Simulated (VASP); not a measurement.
# Li2O: lattice, stiffness and zone-centre modes, part 2 of 2

What lattice, stiffness and vibrations does Li2O have at one level of theory? The starting structure is a measured crystal structure from the Crystallography Open Database. All runs use LDA.

VASP 6.6.1.

So far. Step 3 (Elastic constants): The elastic tensor has C11 = 231.9, C12 = 27.6, C44 = 68.8 GPa; its Hill averages are a bulk modulus of 95.7 and a shear modulus of 80.7 GPa. Step 4 (Modes of the relaxed cell): The zone-centre modes at 7.517 Å³ an atom are T2g 566.0, T1u 488.0 cm⁻¹.

### 5. Modes at 0.97 of that volume

Level of this step: LDA; plane waves and PAW (O, Li_sv) (VASP).

Shape and positions were first relaxed at this volume, in a run that isn't shown.

File INCAR:

```
SYSTEM = Li2O
PREC = Accurate
ENCUT = 700
EDIFF = 1E-08
NELM = 100
ISMEAR = 0
SIGMA = 0.03
LREAL = .FALSE.
ALGO = Normal
GGA = CA
NBANDS = 12
LORBIT = 11
LWAVE = .FALSE.
LCHARG = .FALSE.
KPAR = 4
IBRION = 8
LEPSILON = .TRUE.
LPEAD = .TRUE.
ISIF = 2
```

File POSCAR:

```
Li2O
1.0
    0.0000000000      2.2197626234      2.2197626234
    2.2197626234      0.0000000000      2.2197626234
    2.2197626234      2.2197626234      0.0000000000
O Li
1 2
Direct
    0.0000000000      0.0000000000      0.0000000000
    0.7500000000      0.7500000000      0.7500000000
    0.2500000000      0.2500000000      0.2500000000
```

File KPOINTS:

```
Automatic mesh
0
Gamma
16 16 16
0 0 0
```

PAW data sets: O and Li_sv (LDA family, release 64).

Command:

```bash
$ mpirun -np 4 vasp_std
```

The program printed:

```text
[... set-up lines as in an earlier step ...]
 entering main loop
       N       E                     dE             d eps       ncg     rms          rms(c)
DAV:   1     0.500475179736E+02    0.50048E+02   -0.71509E+03  3480   0.133E+03
DAV:   2    -0.118865509711E+02   -0.61934E+02   -0.58950E+02  4188   0.264E+02
DAV:   3    -0.174217644808E+02   -0.55352E+01   -0.54820E+01  6320   0.592E+01
DAV:   4    -0.175091905316E+02   -0.87426E-01   -0.87361E-01  4156   0.809E+00
[...]
DAV:  12    -0.157483984522E+02    0.19249E-06   -0.27238E-06  5012   0.181E-02    0.311E-03
DAV:  13    -0.157483983963E+02    0.55911E-07   -0.89044E-07  4156   0.860E-03    0.915E-04
DAV:  14    -0.157483983947E+02    0.15842E-08   -0.15252E-08  3652   0.119E-03
   1 F= -.15748398E+02 E0= -.15748398E+02  d E =-.102894E-24
 Linear response reoptimize wavefunctions to high precision
DAV:   1    -0.157483983861E+02    0.85934E-08   -0.15573E-08  5260   0.100E-03
DAV:   2    -0.157483983862E+02   -0.28194E-10   -0.46997E-10  2636   0.249E-04
 Linear response to external field (no local field effect), progress :
[...]
RMM:  12    -0.355498417923E+00   -0.40668E-08   -0.45664E-08 20468   0.827E-05    0.168E-06
 first order change of Fermi-energy  -0.33556E-02
 force on displaced ion       1 direction 1 :  -7.258   0.000   0.000
 Born effective charge ion    1 direction 1 :  -1.760   0.000   0.000
 Linear response progress:
  Degree of freedom:   2/  2
       N       E                     dE             d eps       ncg     rms          rms(c)
RMM:   1    -0.187585776162E+00   -0.18759E+00    0.31913E+00 18653   0.221E+01
RMM:   2    -0.192046810186E+00   -0.44610E-02   -0.23980E-02 27259   0.145E+00    0.442E-02
RMM:   3    -0.192173904213E+00   -0.12709E-03   -0.22839E-03 35836   0.332E-01    0.244E-02
RMM:   4    -0.192298230428E+00   -0.12433E-03   -0.50182E-04 36666   0.131E-01    0.399E-03
[...]
RMM:  35    -0.192395683930E+00   -0.75541E-07    0.57633E-06 23771   0.902E-04    0.370E-05
RMM:  36    -0.192395756271E+00   -0.72341E-07    0.50718E-06 23200   0.853E-04    0.391E-05
RMM:  37    -0.192395820153E+00   -0.63881E-07    0.43756E-06 23494   0.807E-04    0.411E-05
 first order change of Fermi-energy  -0.51196E-01
 force on displaced ion       2 direction 1 :  -6.224   0.000   0.000
 Born effective charge ion    2 direction 1 :   0.880   0.000   0.000
 Born effective charges drift removed
 Linear response finished
```

Elapsed: 12 min, on 4 MPI ranks of AMD EPYC 7R43, shared host; peak memory 4 GiB.

OUTCAR, selected parts (step 5):

```text
  Total        0.4253966      0.4253966      0.4253966     -0.0000000     -0.0000000      0.0000000
  in kB       31.1569568     31.1569568     31.1569568     -0.0000000     -0.0000000      0.0000000
  external PRESSURE =      31.1569568 kB  Pullay stress =       0.0000000 kB

 POSITION                                       TOTAL-FORCE (eV/Angst)
 -----------------------------------------------------------------------------------
      0.00000      0.00000      0.00000         0.000000      0.000000      0.000000
      3.32964      3.32964      3.32964        -0.000000     -0.000000      0.000000
      1.10988      1.10988      1.10988         0.000000      0.000000     -0.000000
 -----------------------------------------------------------------------------------
    total drift:                                0.000000      0.000000      0.000000

 MACROSCOPIC STATIC DIELECTRIC TENSOR (including local field effects in DFT)
 ------------------------------------------------------
           2.903502     0.000000    -0.000000
           0.000000     2.903502     0.000000
          -0.000000     0.000000     2.903502
 ------------------------------------------------------

 MACROSCOPIC STATIC DIELECTRIC TENSOR IONIC CONTRIBUTION
 ------------------------------------------------------
           3.529521     0.000000    -0.000000
           0.000000     3.529521     0.000000
          -0.000000     0.000000     3.529521
 ------------------------------------------------------

[... 1 part as in an earlier step ...]

[... 1 further part left out ...]
```

The zone-centre modes at 7.292 Å³ an atom are T2g 584.7, T1u 514.3 cm⁻¹.

### 6. Modes at 1.03 of that volume

Shape and positions were first relaxed at this volume, in a run that isn't shown.

INCAR is that of step 5.

File POSCAR:

```
Li2O
1.0
    0.0000000000      2.2646183979      2.2646183979
    2.2646183979      0.0000000000      2.2646183979
    2.2646183979      2.2646183979      0.0000000000
O Li
1 2
Direct
    0.0000000000      0.0000000000      0.0000000000
    0.7500000000      0.7500000000      0.7500000000
    0.2500000000      0.2500000000      0.2500000000
```

KPOINTS is that of step 5.

Command:

```bash
$ mpirun -np 4 vasp_std
```

The program printed:

```text
[... set-up lines as in an earlier step ...]
 entering main loop
       N       E                     dE             d eps       ncg     rms          rms(c)
DAV:   1     0.503575197490E+02    0.50358E+02   -0.70568E+03  3496   0.132E+03
DAV:   2    -0.116494798188E+02   -0.62007E+02   -0.58849E+02  4100   0.264E+02
DAV:   3    -0.174396194330E+02   -0.57901E+01   -0.57398E+01  6460   0.590E+01
DAV:   4    -0.174988615687E+02   -0.59242E-01   -0.59229E-01  4132   0.756E+00
[...]
DAV:  12    -0.157553703117E+02    0.32084E-06   -0.34644E-06  4604   0.208E-02    0.394E-03
DAV:  13    -0.157553701865E+02    0.12525E-06   -0.15184E-06  4184   0.109E-02    0.100E-03
DAV:  14    -0.157553701831E+02    0.34221E-08   -0.19831E-08  4024   0.152E-03
   1 F= -.15755370E+02 E0= -.15755370E+02  d E =-.214753E-20
 Linear response reoptimize wavefunctions to high precision
DAV:   1    -0.157553701736E+02    0.95007E-08   -0.16048E-08  5264   0.986E-04
DAV:   2    -0.157553701736E+02   -0.52182E-10   -0.50455E-10  2752   0.254E-04
 Linear response to external field (no local field effect), progress :
[...]
RMM:  14    -0.355741711028E+00   -0.77789E-08   -0.52540E-08 18440   0.310E-05    0.441E-07
 first order change of Fermi-energy   0.11398E+00
 force on displaced ion       1 direction 1 :  -5.859   0.000   0.000
 Born effective charge ion    1 direction 1 :  -1.781   0.000   0.000
 Linear response progress:
  Degree of freedom:   2/  2
       N       E                     dE             d eps       ncg     rms          rms(c)
RMM:   1    -0.183537272805E+00   -0.18354E+00    0.28818E+00 18610   0.216E+01
RMM:   2    -0.188234562028E+00   -0.46973E-02   -0.22987E-02 27138   0.142E+00    0.386E-02
RMM:   3    -0.188352347363E+00   -0.11779E-03   -0.22296E-03 35852   0.338E-01    0.202E-02
RMM:   4    -0.188449438376E+00   -0.97091E-04   -0.47356E-04 36935   0.135E-01    0.341E-03
[...]
RMM:  17    -0.188538269208E+00   -0.12110E-06   -0.38393E-06 36477   0.245E-03    0.651E-05
RMM:  18    -0.188538770209E+00   -0.50100E-06   -0.23483E-06 31838   0.231E-03    0.542E-05
RMM:  19    -0.188538947525E+00   -0.17732E-06   -0.11661E-06 36470   0.216E-03    0.545E-05
 first order change of Fermi-energy   0.85010E-01
 force on displaced ion       2 direction 1 :  -5.346  -0.000  -0.000
 Born effective charge ion    2 direction 1 :   0.890   0.000   0.000
 Born effective charges drift removed
 Linear response finished
```

Elapsed: 12 min, on 4 MPI ranks; peak memory 4.2 GiB; 48 min of CPU time.

Parts of OUTCAR (step 6):

```text
  Total       -0.3840059     -0.3840059     -0.3840059      0.0000000      0.0000000     -0.0000000
  in kB      -26.4870395    -26.4870395    -26.4870395      0.0000000      0.0000000     -0.0000000
  external PRESSURE =     -26.4870395 kB  Pullay stress =       0.0000000 kB

 POSITION                                       TOTAL-FORCE (eV/Angst)
 -----------------------------------------------------------------------------------
      0.00000      0.00000      0.00000        -0.000000      0.000000     -0.000000
      3.39693      3.39693      3.39693         0.000000     -0.000000      0.000000
      1.13231      1.13231      1.13231         0.000000     -0.000000     -0.000000
 -----------------------------------------------------------------------------------
    total drift:                                0.000000      0.000000      0.000000

 MACROSCOPIC STATIC DIELECTRIC TENSOR (including local field effects in DFT)
 ------------------------------------------------------
           2.912873     0.000000    -0.000000
           0.000000     2.912873    -0.000000
           0.000000     0.000000     2.912873
 ------------------------------------------------------

 MACROSCOPIC STATIC DIELECTRIC TENSOR IONIC CONTRIBUTION
 ------------------------------------------------------
           4.211016     0.000000    -0.000000
           0.000000     4.211016    -0.000000
          -0.000000    -0.000000     4.211016
 ------------------------------------------------------

[... 1 part as in an earlier step ...]

[... 1 further part left out ...]
```

The zone-centre modes at 7.743 Å³ an atom are T2g 548.3, T1u 462.4 cm⁻¹.

### 7. The runs compared

```csv
run,volume (Å³/atom),T2g,T1u,core minutes
relaxation,7.517,-,-,0.36
elastic constants,7.517,-,-,32.4
modes of the relaxed cell,7.517,566.0,488.0,37.0
modes at 0.97 of that volume,7.292,584.7,514.3,47.7
modes at 1.03 of that volume,7.743,548.3,462.4,48.5
```

Modes are in cm⁻¹, degenerate ones as one, matched by symmetry and order. A number in brackets counts the listed modes of one symmetry from the lowest. The symmetry labels come from an automatic analysis and can be wrong where levels nearly coincide. Core minutes are wall time times ranks of the run shown, on a shared host.

### 8. Outcome

```yaml
relaxed_volume: 7.517 Å³/atom
bulk_modulus_from_two_volumes: 95.5 GPa
hill_shear_modulus: 80.7 GPa
mode_t2g: 566.0 cm⁻¹
mode_t1u: 488.0 cm⁻¹
grueneisen_parameter_of_t2g: 1.07
grueneisen_parameter_of_t1u: 1.77
```

**Reading.** At the LDA level Li2O relaxes to 7.52 Å³ an atom. The bulk modulus is 95.5 GPa from the pressures at two volumes and 95.7 GPa as the Hill average of the elastic tensor, so the two routes agree. The mode Grüneisen parameters, from the cells at 0.97 and 1.03 of the volume, run from 1.07 (T2g) to 1.77 (T1u). The dielectric constants and Born charges in the logs aren't compared here; at a small gap they can be far off, and in a run without a gap they mean nothing. The frequencies are harmonic, and the splitting of polar modes by their long-range field is left out. All values are for a static lattice. Further runs on this material are not shown.

[Lines on the potential files, build, host, timing and source positions are cut from VASP's logs without a mark.]

[Logs are printed without paths, hosts, clocks, repeated set-up lines and the standing remarks that a program may print on its own settings, such as how far it seeks lower states.]

[Hosts, paths, dates, database ids (printed as entryN), source tags and the programs' standing remarks are cut or masked in the printed files.]
